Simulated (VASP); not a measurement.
# SiTe2 (P1) in VASP: further runs

SiTe2 is run at these levels: PBEsol; tasks: single point.

All numbers are computed with VASP 6.6.1; they aren't measurements. Logs are shortened: lines on timing, memory, paths and dates and some standing lists are left out, and cuts for length are marked.

### 1 The cell of the first run

The typed cell holds 3 atoms: a = 3.759 Å, b = 3.892 Å, c = 7.168 Å, α = 85.33°, β = 94.90°, γ = 121.21°.

### 2 Single point, PBEsol

INCAR

```
SYSTEM = SiTe2
ALGO = Normal
EDIFF = 1E-6
ENCUT = 500
GGA = PS
GGA_COMPAT = .False.
ISIF = 2
ISMEAR = -1
LASPH = .True.
LCHARG = .False.
LREAL = .False.
LWAVE = .False.
NBANDS = 15
NELM = 120
PREC = Accurate
SIGMA = 0.1
```

KPOINTS

```
k-points
0
Gamma
  4 4 2
  0 0 0
```

POSCAR

```
SiTe2
1.0
    3.7549300000     -0.0762600000     -0.1618500000
   -1.9435100000      3.3680800000      0.1578500000
   -0.3014700000      0.1654500000      7.1592600000
Si Te
1 2
Direct
    0.9977700000      0.9954500000      0.9996600000
    0.3408200000      0.6612300000      0.7749800000
    0.6658764821      0.3415814992      0.2278776848
```

Potentials or basis: VASP PAW PBE potentials, release 64 (Si, Te).

Launch:

```bash
cat potpaw_PBE.64/Si/POTCAR potpaw_PBE.64/Te/POTCAR > POTCAR
mpirun -np 1 vasp_std > vasp.out
```

OUTCAR:

```text
SYSTEM = SiTe2
   EDIFF = 1E-6
   ENCUT = 500
   GGA = PS
   ISIF = 2
   ISMEAR = -1
   LASPH = .True.
   LREAL = .False.
   NELM = 120
   PREC = Accurate

 ion  position               nearest neighbor table
   1  0.998  0.995  1.000-   2 2.59   3 2.64   3 2.66   2 2.68   2 2.90   3 2.91
   2  0.341  0.661  0.775-   1 2.59   1 2.68   1 2.90
   3  0.666  0.342  0.228-   1 2.64   1 2.66   1 2.91

  LATTYP: Found a triclinic cell.
 ALAT       =     3.7591901142
 B/A-ratio  =     0.9994984067
 C/A-ratio  =     1.9066644963
 COS(alpha) =     0.0011174754
 COS(beta)  =     0.0854861196
 COS(gamma) =     0.4638326784

  Lattice vectors:

 A1 = (  -3.7549300000,   0.0762600000,   0.1618500000)
 A2 = (  -1.8114200000,  -3.2918200000,   0.0040000000)
 A3 = (  -0.3014700000,   0.1654500000,   7.1592600000)

Analysis of symmetry for initial positions (statically):
=====================================================================
 Subroutine PRICEL returns:
 Original cell was already a primitive cell.

 Routine SETGRP: Setting up the symmetry group for a
 triclinic supercell.

 Subroutine GETGRP returns: Found  1 space group operations
 (whereof  1 operations were pure point group operations)
 out of a pool of  2 trial point group operations.

The static configuration has the point symmetry C_1 .

Analysis of symmetry for dynamics (positions and initial velocities):
=====================================================================
 Subroutine PRICEL returns:
 Original cell was already a primitive cell.

 Routine SETGRP: Setting up the symmetry group for a
 triclinic supercell.

 Subroutine GETGRP returns: Found  1 space group operations
 (whereof  1 operations were pure point group operations)
 out of a pool of  2 trial point group operations.

The dynamic configuration has the point symmetry C_1 .

 Subroutine INISYM returns: Found  1 space group operations
 (whereof  1 operations are pure point group operations),
 and found     1 'primitive' translations

----------------------------------------------------------------------------------------

                                     Primitive cell

  volume of cell :      89.2747

  direct lattice vectors                    reciprocal lattice vectors
     3.754930000 -0.076260000 -0.161850000     0.269806062  0.155324104  0.007771761
    -1.943510000  3.368080000  0.157850000     0.005815615  0.300574962 -0.006701376
    -0.301470000  0.165450000  7.159260000     0.005971304 -0.003115762  0.140002692

  length of vectors
     3.759190114  3.891800435  7.167514326     0.311418189  0.300705899  0.140164611

  position of ions in fractional coordinates (direct lattice)
     0.997770000  0.995450000  0.999660000
     0.340820000  0.661230000  0.774980000
     0.665876482  0.341581499  0.227877685

  ion indices of the primitive-cell ions
   primitive index   ion index
                 1           1
                 2           2
                 3           3

----------------------------------------------------------------------------------------

 KPOINTS: k-points

Automatic generation of k-mesh.
 Grid dimensions read from file:
 generate k-points for:    4    4    2

 Generating k-lattice:

  Cartesian coordinates                     Fractional coordinates (reciprocal lattice)
     0.067451515  0.038831026  0.001942940     0.250000000 -0.000000000  0.000000000
     0.001453904  0.075143741 -0.001675344    -0.000000000  0.250000000  0.000000000
     0.002985652 -0.001557881  0.070001346    -0.000000000  0.000000000  0.500000000

  Length of vectors
     0.077854547  0.075176475  0.070082305

  Shift w.r.t. Gamma in fractional coordinates (k-lattice)
     0.000000000  0.000000000  0.000000000

 Subroutine IBZKPT returns following result:
 ===========================================

 Found     20 irreducible k-points:

 Following reciprocal coordinates:
            Coordinates               Weight
  0.000000  0.000000  0.000000      1.000000
  0.250000 -0.000000  0.000000      2.000000
  0.500000 -0.000000  0.000000      1.000000
  0.000000  0.250000 -0.000000      2.000000
  0.250000  0.250000 -0.000000      2.000000
  0.500000  0.250000 -0.000000      2.000000
[... 12 lines left out ...]
  0.250000  0.500000  0.500000      2.000000
  0.500000  0.500000  0.500000      1.000000
   k-points           NKPTS =     20   k-points in BZ     NKDIM =     20   number of bands    NBANDS=     15
   number of dos      NEDOS =    301   number of ions     NIONS =      3
   total plane-waves  NPLWV =  42336
   dimension x,y,z NGX =    28 NGY =   28 NGZ =   54
   dimension x,y,z NGXF=    56 NGYF=   56 NGZF=  108
   ions per type =               1   2
   NGX,Y,Z   is equivalent  to a cutoff of  12.38, 11.96, 12.52 a.u.
   NGXF,Y,Z  is equivalent  to a cutoff of  24.77, 23.92, 25.05 a.u.
 SYSTEM =  SiTe2
   PREC   = accura    normal or accurate (medium, high low for compatibility)
   ISTART =      0    job   : 0-new  1-cont  2-samecut
   ICHARG =      2    charge: 1-file 2-atom 10-const
   ISPIN  =      1    spin polarized calculation?
   LNONCOLLINEAR =      F non collinear calculations
   LSORBIT =      F    spin-orbit coupling
   LASPH  =      T    aspherical Exc in radial PAW
   ENCUT  =  500.0 eV  36.75 Ry    6.06 a.u.   6.85  7.10 13.07*2*pi/ulx,y,z
   NELM   =    120;   NELMIN=  2; NELMDL= -5     # of ELM steps
   EDIFF  = 0.1E-05   stopping-criterion for ELM
   LREAL  =      F    real-space projection
   EDIFFG = 0.1E-04   stopping-criterion for IOM
   NSW    =      0    number of steps for IOM
   IBRION =     -1    ionic relax: 0-MD 1-quasi-New 2-CG
   NFREE  =      0    steps in history (QN), initial steepest desc. (CG)
   ISIF   =      2    stress and relaxation
   ISYM   =      2    0-nonsym 1-usesym 2-fastsym
   POTIM  = 0.5000    time-step for ionic-motion
   TEBEG  =    0.0;   TEEND  =   0.0 temperature during run
   PSTRESS=    0.0 pullay stress
   NELECT =      16.0000    total number of electrons
   NUPDOWN=      -1.0000    fix difference up-down
   EMIN   =  10.00;   EMAX   =-10.00  energy-range for DOS
   EFERMI =   0.00;   METHOD = LEGACY
   ISMEAR =    -1;   SIGMA  =   0.10  broadening in eV -4-tet -1-fermi 0-gaus
   EFERMI_NEDOS =   21; number of points for ismear=-14 and -15
   IALGO  =     38    algorithm
   IMIX   =      4    mixing-type and parameters
     AMIX     =   0.40;   BMIX     =  1.00
     AMIX_MAG =   1.60;   BMIX_MAG =  1.00
  volume/ion in A,a.u.               =      29.76       200.82
  Fermi-wavevector in a.u.,A,eV,Ry     =   0.923008  1.744232 11.591397  0.851944
  Thomas-Fermi vector in A             =   2.048597
   LORBIT       =      0    0 simple, 1 ext, 2 COOP (PROOUT), +10 PAW based schemes
   GGA     = PS    functional components
   LHFCALC =     F    Hartree Fock is set to
   AEXX    =    0.0000 exact exchange contribution
   IVDW    =     0    specifies the selected vdW correction
   LEPSILON=     F    determine dielectric tensor
   LRPA    =     F    only Hartree local field effects (RPA)
 non-spin polarized calculation
  energy-cutoff  :      500.00
  volume of cell :       89.27
 maximum number of plane-waves:      2278
   NGX = 13   NGY = 15   NGZ = 27

 number of electron      15.9999999 magnetization

 Free energy of the ion-electron system (eV)
  ---------------------------------------------------
  ext. energy  EPLUGINS =         0.00000000
  ---------------------------------------------------
  free energy    TOTEN  =       -12.47523968 eV

  energy without entropy =      -12.41444547  energy(sigma->0) =      -12.44484257

 E-fermi :   5.4125     XC(G=0):  -9.1015

 val. band max:        5.3959276750   @ k =   0.0000   0.2500  -0.0000
 cond. band min:       5.4915922075   @ k =   0.0000  -0.0000   0.5000
 fundamental gap:      0.0956645324
 Fermi energy:         5.4125337081

 k-point     1 :       0.0000    0.0000    0.0000
  band No.  band energies     occupation
      1      -8.1037      2.00000
      2      -6.1640      2.00000
      3      -1.0595      2.00000
      4       4.0668      2.00000
      5       4.3196      1.99996
      6       5.1777      1.82561
      7       5.3570      1.27059
      8       5.5086      0.55353
      9       6.2818      0.00034
     10       7.3236      0.00000
     11       8.7704      0.00000
     12       9.6187      0.00000
     13      10.0525      0.00000
     14      11.7484      0.00000
     15      12.3064      0.00000

 k-point     2 :       0.2500   -0.0000    0.0000
  band No.  band energies     occupation
      1      -7.3227      2.00000
      2      -5.6039      2.00000
      3      -1.0265      2.00000
      4       1.1651      2.00000
      5       2.5003      2.00000
      6       3.2801      2.00000
      7       4.5257      1.99972
      8       5.1241      1.89416
      9       6.4335      0.00007
     10       8.1184      0.00000
     11       9.3513      0.00000
     12       9.8725      0.00000
     13      10.1668      0.00000
     14      11.9474      0.00000
     15      12.7566      0.00000

 k-point     3 :       0.5000   -0.0000    0.0000
  band No.  band energies     occupation
      1      -5.7577      2.00000
      2      -5.1005      2.00000
      3      -2.7496      2.00000
      4       0.0925      2.00000
      5       1.9071      2.00000
      6       2.5385      2.00000
      7       3.8583      2.00000
      8       4.2655      1.99998
      9       5.2867      1.55758
     10       7.5123      0.00000
     11       9.0126      0.00000
     12       9.5201      0.00000
     13      11.1844      0.00000
     14      13.1094      0.00000
     15      13.1901      0.00000
[... 271 lines left out ...]
 k-point    19 :       0.2500    0.5000    0.5000
  band No.  band energies     occupation
      1      -6.2143      2.00000
      2      -5.3053      2.00000
      3      -1.9530      2.00000
      4       0.5012      2.00000
      5       1.2856      2.00000
      6       1.8468      2.00000
      7       3.6026      2.00000
      8       4.4908      1.99980
      9       6.8754      0.00000
     10       7.9678      0.00000
     11       9.5724      0.00000
     12      10.0453      0.00000
     13      11.1300      0.00000
     14      11.8248      0.00000
     15      13.3480      0.00000

 k-point    20 :       0.5000    0.5000    0.5000
  band No.  band energies     occupation
      1      -6.0852      2.00000
      2      -5.6055      2.00000
      3      -1.8507      2.00000
      4      -0.1868      2.00000
      5       2.5449      2.00000
      6       3.1256      2.00000
      7       3.5365      2.00000
      8       4.7368      1.99768
      9       4.8218      1.99458
     10       7.5531      0.00000
     11       9.1814      0.00000
     12       9.2628      0.00000
     13      10.1852      0.00000
     14      13.3494      0.00000
     15      13.6668      0.00000

------------------------ aborting loop because EDIFF is reached ----------------------------------------

  FORCE on cell =-STRESS in cart. coord.  units (eV):
  Direction    XX          YY          ZZ          XY          YZ          ZX
  --------------------------------------------------------------------------------------
  -------------------------------------------------------------------------------------
  Total       -0.5550661      0.0668228     -0.1936189      0.9559707     -0.6026402      1.5629876
  in kB       -9.9615542      1.1992422     -3.4748026     17.1564323    -10.8153479     28.0503264
  external PRESSURE =      -4.0790382 kB  Pullay stress =       0.0000000 kB

 VOLUME and BASIS-vectors are now :
 -----------------------------------------------------------------------------
  energy-cutoff  :      500.00
  volume of cell :       89.27
      direct lattice vectors                 reciprocal lattice vectors
     3.754930000 -0.076260000 -0.161850000     0.269806062  0.155324104  0.007771761
    -1.943510000  3.368080000  0.157850000     0.005815615  0.300574962 -0.006701376
    -0.301470000  0.165450000  7.159260000     0.005971304 -0.003115762  0.140002692

 POSITION                                       TOTAL-FORCE (eV/Angst)
 -----------------------------------------------------------------------------------
      1.51052      3.44206      7.15247         0.147892      0.068119      0.087443
     -0.23899      2.32931      5.59750        -0.535059      0.134791     -0.111113
      1.76775      1.13740      1.57758         0.387167     -0.202910      0.023670
 -----------------------------------------------------------------------------------
    total drift:                               -0.000031     -0.000029     -0.000011

  FREE ENERGIE OF THE ION-ELECTRON SYSTEM (eV)
  ---------------------------------------------------
  free  energy   TOTEN  =       -12.4752396758 eV

  energy  without entropy=      -12.4144454721  energy(sigma->0) =      -12.44484257
```

Run time: 13 s. Hardware: 1 thread of Intel Xeon 6975P-C (Granite Rapids), shared host; peak memory 0.2 GiB.

Results:

| Quantity | Value |
| --- | --- |
| Free energy | -12.4752 eV |
| Pressure | -0.4 GPa |
| Largest force | 0.563 eV/Å |
| Band gap on the k mesh | zero (bands 8 and 9 overlap by 0.69 eV) |

Forces in eV/Å, atoms in the order of the input:
```
Si   0.148  0.068  0.087
Te  -0.535  0.135 -0.111
Te   0.387 -0.203  0.024
```

Caveat: the k points lie up to 0.47 Å⁻¹ apart, too coarse for converged energies and pressures of a metal; the PAW data sets were made with another functional, which shifts forces and pressure a little; spin-orbit coupling is left out, which moves the levels of the heavy elements.

(Part 1 of 2 ends here.)
